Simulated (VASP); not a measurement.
A run of VASP 6.6.1:

The input INCAR:

```
SYSTEM = Al63Si
PREC = Accurate ; ENCUT = 650
EDIFF = 1E-7 ; ISMEAR = 1
SIGMA = 0.1 ; LREAL = Auto
LASPH = .TRUE. ; NELM = 120
ALGO = Fast ; ISIF = 2
LWAVE = .FALSE. ; LCHARG = .FALSE.
GGA = PE ; NBANDS = 160
NCORE = 1 ; KPAR = 2
```

Contents of KPOINTS:

```
Automatic mesh
0
G
  3 3 3
  0 0 0
```

Contents of POSCAR:

```
Al63Si
1.0
    0.0000000000      8.0992200000      8.0992200000
    8.0992200000      0.0000000000      8.0992200000
    8.0992200000      8.0992200000      0.0000000000
Si Al
1 63
Direct
    0.0000000000      0.0000000000      0.0000000000
    0.0000000000      0.0000000000      0.2500000000
    0.0000000000      0.0000000000      0.5000000000
    0.0000000000      0.0000000000      0.7500000000
    0.0000000000      0.2500000000      0.0000000000
    0.0000000000      0.2500000000      0.2500000000
    0.0000000000      0.2500000000      0.5000000000
    0.0000000000      0.2500000000      0.7500000000
    0.0000000000      0.5000000000      0.0000000000
    0.0000000000      0.5000000000      0.2500000000
    0.0000000000      0.5000000000      0.5000000000
    0.0000000000      0.5000000000      0.7500000000
    0.0000000000      0.7500000000      0.0000000000
    0.0000000000      0.7500000000      0.2500000000
    0.0000000000      0.7500000000      0.5000000000
    0.0000000000      0.7500000000      0.7500000000
    0.2500000000      0.0000000000      0.0000000000
    0.2500000000      0.0000000000      0.2500000000
    0.2500000000      0.0000000000      0.5000000000
    0.2500000000      0.0000000000      0.7500000000
    0.2500000000      0.2500000000      0.0000000000
    0.2500000000      0.2500000000      0.2500000000
    0.2500000000      0.2500000000      0.5000000000
    0.2500000000      0.2500000000      0.7500000000
    0.2500000000      0.5000000000      0.0000000000
    0.2500000000      0.5000000000      0.2500000000
    0.2500000000      0.5000000000      0.5000000000
    0.2500000000      0.5000000000      0.7500000000
    0.2500000000      0.7500000000      0.0000000000
    0.2500000000      0.7500000000      0.2500000000
    0.2500000000      0.7500000000      0.5000000000
    0.2500000000      0.7500000000      0.7500000000
    0.5000000000      0.0000000000      0.0000000000
    0.5000000000      0.0000000000      0.2500000000
    0.5000000000      0.0000000000      0.5000000000
    0.5000000000      0.0000000000      0.7500000000
    0.5000000000      0.2500000000      0.0000000000
    0.5000000000      0.2500000000      0.2500000000
    0.5000000000      0.2500000000      0.5000000000
    0.5000000000      0.2500000000      0.7500000000
    0.5000000000      0.5000000000      0.0000000000
    0.5000000000      0.5000000000      0.2500000000
    0.5000000000      0.5000000000      0.5000000000
    0.5000000000      0.5000000000      0.7500000000
    0.5000000000      0.7500000000      0.0000000000
    0.5000000000      0.7500000000      0.2500000000
    0.5000000000      0.7500000000      0.5000000000
    0.5000000000      0.7500000000      0.7500000000
    0.7500000000      0.0000000000      0.0000000000
    0.7500000000      0.0000000000      0.2500000000
    0.7500000000      0.0000000000      0.5000000000
    0.7500000000      0.0000000000      0.7500000000
    0.7500000000      0.2500000000      0.0000000000
    0.7500000000      0.2500000000      0.2500000000
    0.7500000000      0.2500000000      0.5000000000
    0.7500000000      0.2500000000      0.7500000000
    0.7500000000      0.5000000000      0.0000000000
    0.7500000000      0.5000000000      0.2500000000
    0.7500000000      0.5000000000      0.5000000000
    0.7500000000      0.5000000000      0.7500000000
    0.7500000000      0.7500000000      0.0000000000
    0.7500000000      0.7500000000      0.2500000000
    0.7500000000      0.7500000000      0.5000000000
    0.7500000000      0.7500000000      0.7500000000
```

Potentials or basis: VASP PAW PBE potentials, release 64 (Si, Al).

Launch:

```console
$ cat potpaw_PBE.64/Si/POTCAR potpaw_PBE.64/Al/POTCAR > POTCAR
$ mpirun -np 4 vasp_std > vasp.out
```

Hardware: 4 MPI ranks on Intel(R) Xeon(R) Platinum 8259CL CPU @ 2.50GHz (Skylake/Cascade Lake), with other jobs on the host.

Task: Estimate the wall time of this run.

Result: Run time: 11 min on 4 MPI ranks on Intel(R) Xeon(R) Platinum 8259CL CPU @ 2.50GHz (Skylake/Cascade Lake) (shared host), peak memory 1.2 GiB a rank. Counts: scf iterations 19, k points 4.
